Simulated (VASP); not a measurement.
Set up this calculation in VASP 6.6.1, as the native input.

| Property | Result |
| --- | --- |
| Task | single point |
| Functional | LDA |
| Potentials or basis | VASP PAW LDA potentials, release 64 (Pb_d, Br, F) |
| Cutoff | 520 eV |
| k mesh | 2 × 2 × 1 |
| Occupations | fermi-dirac, width 0.05 eV |
| Spin | no spin polarisation |
| Dipole correction | no |
| Further INCAR settings | ALGO = Fast; EDIFF = 1e-07; NBANDS = 68 |

The structure of PbBrF lies in POSCAR:

```
PbBrF
1.0
    5.9114130000      0.0000000000      0.0000000000
   -2.9557060000      8.1452010000      0.0000000000
    0.0000000000      0.0000000000     18.0953380000
Pb Br F
4 4 4
Direct
    0.7252191131      0.9455506377      0.1438878898
    0.3675863252      0.2351568734      0.1016836491
    0.5716285546      0.1725924259      0.3132851124
    1.1531934174      0.5125349270      0.2286832111
    0.9348825099      0.3697514647      0.0780919373
    0.2692848278      0.9216592691      0.2237371858
    0.6310130365      0.6280999082      0.2070975408
    1.0501154041      1.4503018403      0.3645579873
    0.4999989004      0.0000000000      0.0552628528
    0.0000000000      0.0000000000      0.0552628528
    0.3786996604      0.3240681231      0.2409681433
    0.8432909294      0.1668098798      0.2412831415
```

One way to write it, as run:

INCAR

```
  ALGO = Fast
  EDIFF = 1E-7
  ENCUT = 520
  ISIF = 2
  ISMEAR = -1
  LASPH = T
  LCHARG = F
  LREAL = F
  LWAVE = F
  NBANDS = 68
  NELM = 100
  PREC = Accurate
  SIGMA = 0.05
```

KPOINTS

```
k-points
0
Gamma
  2 2 1
```

Potentials or basis: VASP PAW LDA potentials, release 64 (Pb_d, Br, F).

Launch:

```console
$ cat potpaw_LDA.64/Pb_d/POTCAR potpaw_LDA.64/Br/POTCAR potpaw_LDA.64/F/POTCAR > POTCAR
$ mpirun -np 1 vasp_std > vasp.out
```

Results of the run:

```
Largest force          : 1.943 eV/Å
Band gap on the k mesh : 2.21 eV, indirect (least direct gap 2.33 eV)
```

Caveat: the k mesh is coarse (spacing up to 0.57 Å⁻¹), so the values aren't converged; spin-orbit coupling is left out, which as a rule narrows the gap of such compounds by several tenths of an eV.

Run time: 5.5 min on 1 thread of Intel(R) Xeon(R) 6975P-C (Granite Rapids), with other jobs on the host, peak memory 0.71 GiB.
